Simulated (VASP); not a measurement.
# Sc2CO (R-3m) in VASP: single point with r2SCAN

Aim: the single point of Sc2CO with r2SCAN.

Everything below comes from runs of VASP 6.6.1. Logs are shortened: lines on timing, memory, paths and dates and some standing lists are left out, and cuts for length are marked.

### Step 1. The cell of the first run

It takes space group R-3m (No. 166, trigonal). The conventional cell has a = 3.225 Å, b = 3.225 Å, c = 15.305 Å, α = 90.00°, β = 90.00°, γ = 120.00°. Within 3.0 Å of Sc (site symmetry 3m) lie 3 O at 2.18 Å and 3 C at 2.34 Å and 3 Sc at 2.92 Å. C (site symmetry -3m) has 6 Sc at 2.34 Å and 6 O at 3.16 Å and 6 C at 3.22 Å within 3.3 Å. O (site symmetry -3m) has 6 Sc at 2.18 Å within 2.9 Å.

### Step 2. Single point, r2SCAN (strained)

POSCAR

```
Sc2CO
1.0
    1.6122769556      0.9308485343      5.1016318805
   -1.6122769556      0.9308485343      5.1016318805
    0.0000000000     -1.8616970687      5.1016318805
Sc C O
2 1 1
Direct
    0.2597807363      0.2597807363      0.2597807363
    0.7402192637      0.7402192637      0.7402192637
    0.5000000000      0.5000000000      0.5000000000
    0.0000000000      0.0000000000      0.0000000000
```

INCAR.step1

```
  PREC = Accurate
  ENCUT = 520
  ISMEAR = 0
  SIGMA = 0.1
  LREAL = F
  LASPH = T
  NELM = 100
  NBANDS = 24
  GGA = PE
  ALGO = Normal
  EDIFF = 1E-4
  LWAVE = T
  LCHARG = F
```

INCAR.step2

```
  PREC = Accurate
  ENCUT = 520
  EDIFF = 1E-6
  ISMEAR = 0
  SIGMA = 0.1
  LREAL = F
  LASPH = T
  NELM = 100
  ALGO = Normal
  ISIF = 2
  LWAVE = F
  LCHARG = F
  METAGGA = R2SCAN
  LMIXTAU = T
  NBANDS = 24
  ISTART = 1
```

KPOINTS

```
Automatic mesh
0
Gamma
  15 15 15
```

Potentials or basis: VASP PAW PBE potentials, release 64 (Sc_sv, C, O).

The run is started by

```sh
cat potpaw_PBE.64/Sc_sv/POTCAR potpaw_PBE.64/C/POTCAR potpaw_PBE.64/O/POTCAR > POTCAR
cp INCAR.step1 INCAR
mpirun -np 1 vasp_std > vasp.out
cp INCAR.step2 INCAR
mpirun -np 1 vasp_std > vasp.out
```

OUTCAR:

```text
PREC = Accurate
   ENCUT = 520
   EDIFF = 1E-6
   ISMEAR = 0
   LREAL = F
   LASPH = T
   NELM = 100
   ISIF = 2
   METAGGA = R2SCAN
   ISTART = 1

 ion  position               nearest neighbor table
   1  0.260  0.260  0.260-   4 2.18   4 2.18   4 2.18   3 2.34   3 2.34   3 2.34   2 2.92   2 2.92
                             2 2.92   2 3.40   2 3.40   2 3.40
   2  0.740  0.740  0.740-   4 2.18   4 2.18   4 2.18   3 2.34   3 2.34   3 2.34   1 2.92   1 2.92
                             1 2.92   1 3.40   1 3.40   1 3.40
   3  0.500  0.500  0.500-   1 2.34   1 2.34   2 2.34   2 2.34   1 2.34   2 2.34
   4  0.000  0.000  0.000-   2 2.18   2 2.18   1 2.18   1 2.18   2 2.18   1 2.18

  LATTYP: Found a trigonal (rhomboedric) cell.
 ALAT       =     5.4307056466
 COS(alpha) =     0.8237225494

  Lattice vectors:

 A1 = (   1.6122769556,   0.9308485343,   5.1016318805)
 A2 = (  -1.6122769556,   0.9308485343,   5.1016318805)
 A3 = (   0.0000000000,  -1.8616970687,   5.1016318805)

Analysis of symmetry for initial positions (statically):
=====================================================================
 Subroutine PRICEL returns:
 Original cell was already a primitive cell.

 Routine SETGRP: Setting up the symmetry group for a
 trigonal (rhombohedral) supercell.

 Subroutine GETGRP returns: Found 12 space group operations
 (whereof 12 operations were pure point group operations)
 out of a pool of 12 trial point group operations.

The static configuration has the point symmetry D_3d.

Analysis of symmetry for dynamics (positions and initial velocities):
=====================================================================
 Subroutine PRICEL returns:
 Original cell was already a primitive cell.

 Routine SETGRP: Setting up the symmetry group for a
 trigonal (rhombohedral) supercell.

 Subroutine GETGRP returns: Found 12 space group operations
 (whereof 12 operations were pure point group operations)
 out of a pool of 12 trial point group operations.

The dynamic configuration has the point symmetry D_3d.

 Subroutine INISYM returns: Found 12 space group operations
 (whereof 12 operations are pure point group operations),
 and found     1 'primitive' translations

----------------------------------------------------------------------------------------

                                     Primitive cell

  volume of cell :      45.9387

  direct lattice vectors                    reciprocal lattice vectors
     1.612276956  0.930848534  5.101631881     0.310120416  0.179048106  0.065338570
    -1.612276956  0.930848534  5.101631881    -0.310120416  0.179048106  0.065338570
     0.000000000 -1.861697069  5.101631881     0.000000000 -0.358096211  0.065338570

  length of vectors
     5.430705647  5.430705647  5.430705647     0.364008276  0.364008276  0.364008276

  position of ions in fractional coordinates (direct lattice)
     0.259780736  0.259780736  0.259780736
     0.740219264  0.740219264  0.740219264
     0.500000000  0.500000000  0.500000000
     0.000000000  0.000000000  0.000000000

  ion indices of the primitive-cell ions
   primitive index   ion index
                 1           1
                 2           2
                 3           3
                 4           4

----------------------------------------------------------------------------------------

 KPOINTS: Automatic mesh

Automatic generation of k-mesh.
 Grid dimensions read from file:
 generate k-points for:   15   15   15

 Generating k-lattice:

  Cartesian coordinates                     Fractional coordinates (reciprocal lattice)
     0.020674694  0.011936540  0.004355905     0.066666667  0.000000000  0.000000000
    -0.020674694  0.011936540  0.004355905     0.000000000  0.066666667  0.000000000
     0.000000000 -0.023873081  0.004355905     0.000000000  0.000000000  0.066666667

  Length of vectors
     0.024267218  0.024267218  0.024267218

  Shift w.r.t. Gamma in fractional coordinates (k-lattice)
     0.000000000  0.000000000  0.000000000

 Subroutine IBZKPT returns following result:
 ===========================================

 Found    344 irreducible k-points:

 Following reciprocal coordinates:
            Coordinates               Weight
  0.000000  0.000000  0.000000      1.000000
  0.066667  0.000000 -0.000000      6.000000
  0.133333  0.000000  0.000000      6.000000
  0.200000  0.000000  0.000000      6.000000
  0.266667  0.000000  0.000000      6.000000
  0.333333 -0.000000  0.000000      6.000000
[... 16 lines left out ...]
  0.133333  0.133333  0.000000      6.000000
  0.200000  0.133333  0.000000     12.000000
 [... further k-points ...]
   k-points           NKPTS =    344   k-points in BZ     NKDIM =    344   number of bands    NBANDS=     24
   number of dos      NEDOS =    301   number of ions     NIONS =      4
   total plane-waves  NPLWV =  64000
   dimension x,y,z NGX =    40 NGY =   40 NGZ =   40
   dimension x,y,z NGXF=    80 NGYF=   80 NGZF=   80
   ions per type =               2   1   1
   NGX,Y,Z   is equivalent  to a cutoff of  12.24, 12.24, 12.24 a.u.
   NGXF,Y,Z  is equivalent  to a cutoff of  24.49, 24.49, 24.49 a.u.
 SYSTEM =  unknown system
   PREC   = accura    normal or accurate (medium, high low for compatibility)
   ISTART =      1    job   : 0-new  1-cont  2-samecut
   ICHARG =      0    charge: 1-file 2-atom 10-const
   ISPIN  =      1    spin polarized calculation?
   LNONCOLLINEAR =      F non collinear calculations
   LSORBIT =      F    spin-orbit coupling
   LASPH  =      T    aspherical Exc in radial PAW
   ENCUT  =  520.0 eV  38.22 Ry    6.18 a.u.  10.10 10.10 10.10*2*pi/ulx,y,z
   NELM   =    100;   NELMIN=  2; NELMDL=  0     # of ELM steps
   EDIFF  = 0.1E-05   stopping-criterion for ELM
   LREAL  =      F    real-space projection
   EDIFFG = 0.1E-04   stopping-criterion for IOM
   NSW    =      0    number of steps for IOM
   IBRION =     -1    ionic relax: 0-MD 1-quasi-New 2-CG
   NFREE  =      0    steps in history (QN), initial steepest desc. (CG)
   ISIF   =      2    stress and relaxation
   ISYM   =      2    0-nonsym 1-usesym 2-fastsym
   POTIM  = 0.5000    time-step for ionic-motion
   TEBEG  =    0.0;   TEEND  =   0.0 temperature during run
   PSTRESS=    0.0 pullay stress
   NELECT =      32.0000    total number of electrons
   NUPDOWN=      -1.0000    fix difference up-down
   EMIN   =  10.00;   EMAX   =-10.00  energy-range for DOS
   EFERMI =   0.00;   METHOD = LEGACY
   ISMEAR =     0;   SIGMA  =   0.10  broadening in eV -4-tet -1-fermi 0-gaus
   EFERMI_NEDOS =   21; number of points for ismear=-14 and -15
   IALGO  =     38    algorithm
   IMIX   =      4    mixing-type and parameters
     AMIX     =   0.40;   BMIX     =  1.00
     AMIX_MAG =   1.60;   BMIX_MAG =  1.00
  volume/ion in A,a.u.               =      11.48        77.50
  Fermi-wavevector in a.u.,A,eV,Ry     =   1.451215  2.742399 28.654216  2.106025
  Thomas-Fermi vector in A             =   2.568738
   LORBIT       =      0    0 simple, 1 ext, 2 COOP (PROOUT), +10 PAW based schemes
   METAGGA = R2SCAN    functional components
   LHFCALC =     F    Hartree Fock is set to
   AEXX    =    0.0000 exact exchange contribution
   IVDW    =     0    specifies the selected vdW correction
   LEPSILON=     F    determine dielectric tensor
   LRPA    =     F    only Hartree local field effects (RPA)
 non-spin polarized calculation
 Gauss-broadening in eV      SIGMA  =   0.10
  energy-cutoff  :      520.00
  volume of cell :       45.94
 maximum number of plane-waves:      1253
   NGX = 21   NGY = 21   NGZ = 21

 number of electron      32.0000003 magnetization

 Free energy of the ion-electron system (eV)
  ---------------------------------------------------
  ext. energy  EPLUGINS =         0.00000000
  ---------------------------------------------------
  free energy    TOTEN  =       -46.04052357 eV

  energy without entropy =      -46.03630072  energy(sigma->0) =      -46.03841214

 E-fermi :   6.4966     XC(G=0): -12.6097

 val. band max:        6.4930679180   @ k =   0.2667   0.2000   0.1333
 cond. band min:       6.5079417131   @ k =  -0.4000  -0.4667   0.2000
 fundamental gap:      0.0148737951
 Fermi energy:         6.4966044717

 k-point     1 :       0.0000    0.0000    0.0000
  band No.  band energies     occupation
      1     -44.6612      2.00000
      2     -44.5047      2.00000
      3     -22.9457      2.00000
      4     -22.1535      2.00000
      5     -22.1535      2.00000
      6     -22.0561      2.00000
[... 16 lines left out ...]
     23      10.6856      0.00000
     24      10.9032      0.00000

 k-point     2 :       0.0667    0.0000   -0.0000
  band No.  band energies     occupation
      1     -44.6570      2.00000
      2     -44.5039      2.00000
      3     -22.9350      2.00000
      4     -22.1799      2.00000
      5     -22.1607      2.00000
      6     -22.0794      2.00000
[... 16 lines left out ...]
     23      10.7109      0.00000
     24      10.8740      0.00000

 k-point     3 :       0.1333    0.0000    0.0000
  band No.  band energies     occupation
      1     -44.6452      2.00000
      2     -44.5017      2.00000
      3     -22.9055      2.00000
      4     -22.2506      2.00000
      5     -22.1803      2.00000
      6     -22.1401      2.00000
[... 16 lines left out ...]
     23      10.8177      0.00000
     24      10.8822      0.00000

 k-point     4 :       0.2000    0.0000    0.0000
  band No.  band energies     occupation
      1     -44.6271      2.00000
      2     -44.4991      2.00000
      3     -22.8667      2.00000
      4     -22.3501      2.00000
      5     -22.2158      2.00000
      6     -22.2077      2.00000
[... 16 lines left out ...]
     23      10.8377      0.00000
     24      11.3402      0.00000

 k-point     5 :       0.2667    0.0000    0.0000
  band No.  band energies     occupation
      1     -44.6050      2.00000
      2     -44.4973      2.00000
      3     -22.8363      2.00000
      4     -22.4524      2.00000
      5     -22.2842      2.00000
      6     -22.2377      2.00000
[... 451 lines left out ...]
 k-point    22 :      -0.0667    0.0667    0.0000
  band No.  band energies     occupation
      1     -44.6493      2.00000
      2     -44.5021      2.00000
      3     -22.9165      2.00000
      4     -22.2216      2.00000
      5     -22.1877      2.00000
      6     -22.1140      2.00000
[... 16 lines left out ...]
     23      10.7930      0.00000
     24      10.9527      0.00000

 k-point    23 :       0.1333    0.1333    0.0000
  band No.  band energies     occupation
      1     -44.6444      2.00000
      2     -44.5025      2.00000
      3     -22.9003      2.00000
      4     -22.2571      2.00000
      5     -22.1869      2.00000
      6     -22.1385      2.00000
[... 16 lines left out ...]
     23      10.9751      0.00000
     24      11.0011      0.00000

 k-point    24 :       0.2000    0.1333    0.0000
  band No.  band energies     occupation
      1     -44.6330      2.00000
      2     -44.5011      2.00000
      3     -22.8746      2.00000
      4     -22.3152      2.00000
      5     -22.2390      2.00000
      6     -22.1544      2.00000
[... 16 lines left out ...]
     23      11.0148      0.00000
     24      11.2586      0.00000

 [... further k-points ...]
[... 5 lines left out ...]
  --------------------------------------------------------------------------------------
  -------------------------------------------------------------------------------------
  Total        2.5840446      2.5840446      0.7324281      0.0000000     -0.0000000      0.0000000
  in kB       90.1221535     90.1221535     25.5444482      0.0000000     -0.0000000      0.0000000
  external PRESSURE =      68.5962518 kB  Pullay stress =       0.0000000 kB

 VOLUME and BASIS-vectors are now :
 -----------------------------------------------------------------------------
  energy-cutoff  :      520.00
  volume of cell :       45.94
      direct lattice vectors                 reciprocal lattice vectors
     1.612276956  0.930848534  5.101631881     0.310120416  0.179048106  0.065338570
    -1.612276956  0.930848534  5.101631881    -0.310120416  0.179048106  0.065338570
     0.000000000 -1.861697069  5.101631881     0.000000000 -0.358096211  0.065338570

 POSITION                                       TOTAL-FORCE (eV/Angst)
 -----------------------------------------------------------------------------------
      0.00000     -0.00000      3.97592         0.000000      0.000000     -5.174834
      0.00000     -0.00000     11.32898         0.000000     -0.000000      5.174834
      0.00000     -0.00000      7.65245         0.000000      0.000000     -0.000000
      0.00000      0.00000      0.00000         0.000000      0.000000     -0.000000
 -----------------------------------------------------------------------------------
    total drift:                                0.000000     -0.000000      0.000000

  FREE ENERGIE OF THE ION-ELECTRON SYSTEM (eV)
  ---------------------------------------------------
  free  energy   TOTEN  =       -46.0405235709 eV

  energy  without entropy=      -46.0363007170  energy(sigma->0) =      -46.03841214
```

Wall time 59 min (1 thread of Intel Xeon Platinum 8488C (Sapphire Rapids), shared host); peak memory 0.53 GiB.

Results:

- Free energy: -46.0405 eV
- Pressure: 6.9 GPa
- Largest force: 5.175 eV/Å
- Band gap on the k mesh: zero (bands 16 and 17 overlap by 1.04 eV)

Forces on the atoms (eV/Å):
```
Sc   0.000  0.000 -5.175
Sc   0.000  0.000  5.175
C    0.000  0.000  0.000
O    0.000  0.000  0.000
```

Caveat: the cell differs from its parent crystal (strained); the cell stands under pressure; the PAW data sets were made with another functional, which shifts forces and pressure a little.
